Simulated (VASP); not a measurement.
Input:

```
CELL_PARAMETERS angstrom
      4.87479     0.00000     0.00000
      0.00000     4.87479     0.00000
      0.00000     0.00000     4.87479
ATOMIC_POSITIONS crystal
  Ag 0.75000 0.25000 0.75000
  Ag 0.25000 0.75000 0.75000
  Ag 0.75000 0.75000 0.25000
  Ag 0.25000 0.25000 0.25000
  O  0.00000 0.00000 0.00000
  O  0.50000 0.50000 0.50000
```

Method: revPBE GGA, VASP's PBE PAW potentials (set 64) (plane waves; VASP 6.6.1). Run with 520 eV cut-off, 6×6×6 Γ-centred mesh, first-order Methfessel-Paxton smearing of 0.10 eV, potentials Ag O.

Task: Give the energy at these volumes per atom, relative to the lowest: 18.12, 18.69, 19.27, 19.85, 20.43 Å³.

Result: 15.6, 3.9, 0.0, 2.7, 10.7 meV/atom. A third-order Birch-Murnaghan fit gives B0 = 59.6 GPa and B0′ = 5.3.

Measured: a 4.745 Å at 15 K (computed value off by +2.7 %), as given by M. K. Gupta et al., Journal of Applied Physics (2014), arXiv:1311.4701. The calculation is for a static lattice, while the measured a holds thermal and zero-point effects, which are part of the difference.

The compound is Ag2O in the cuprite structure. It was relaxed first, which changed the volume by +9 %.
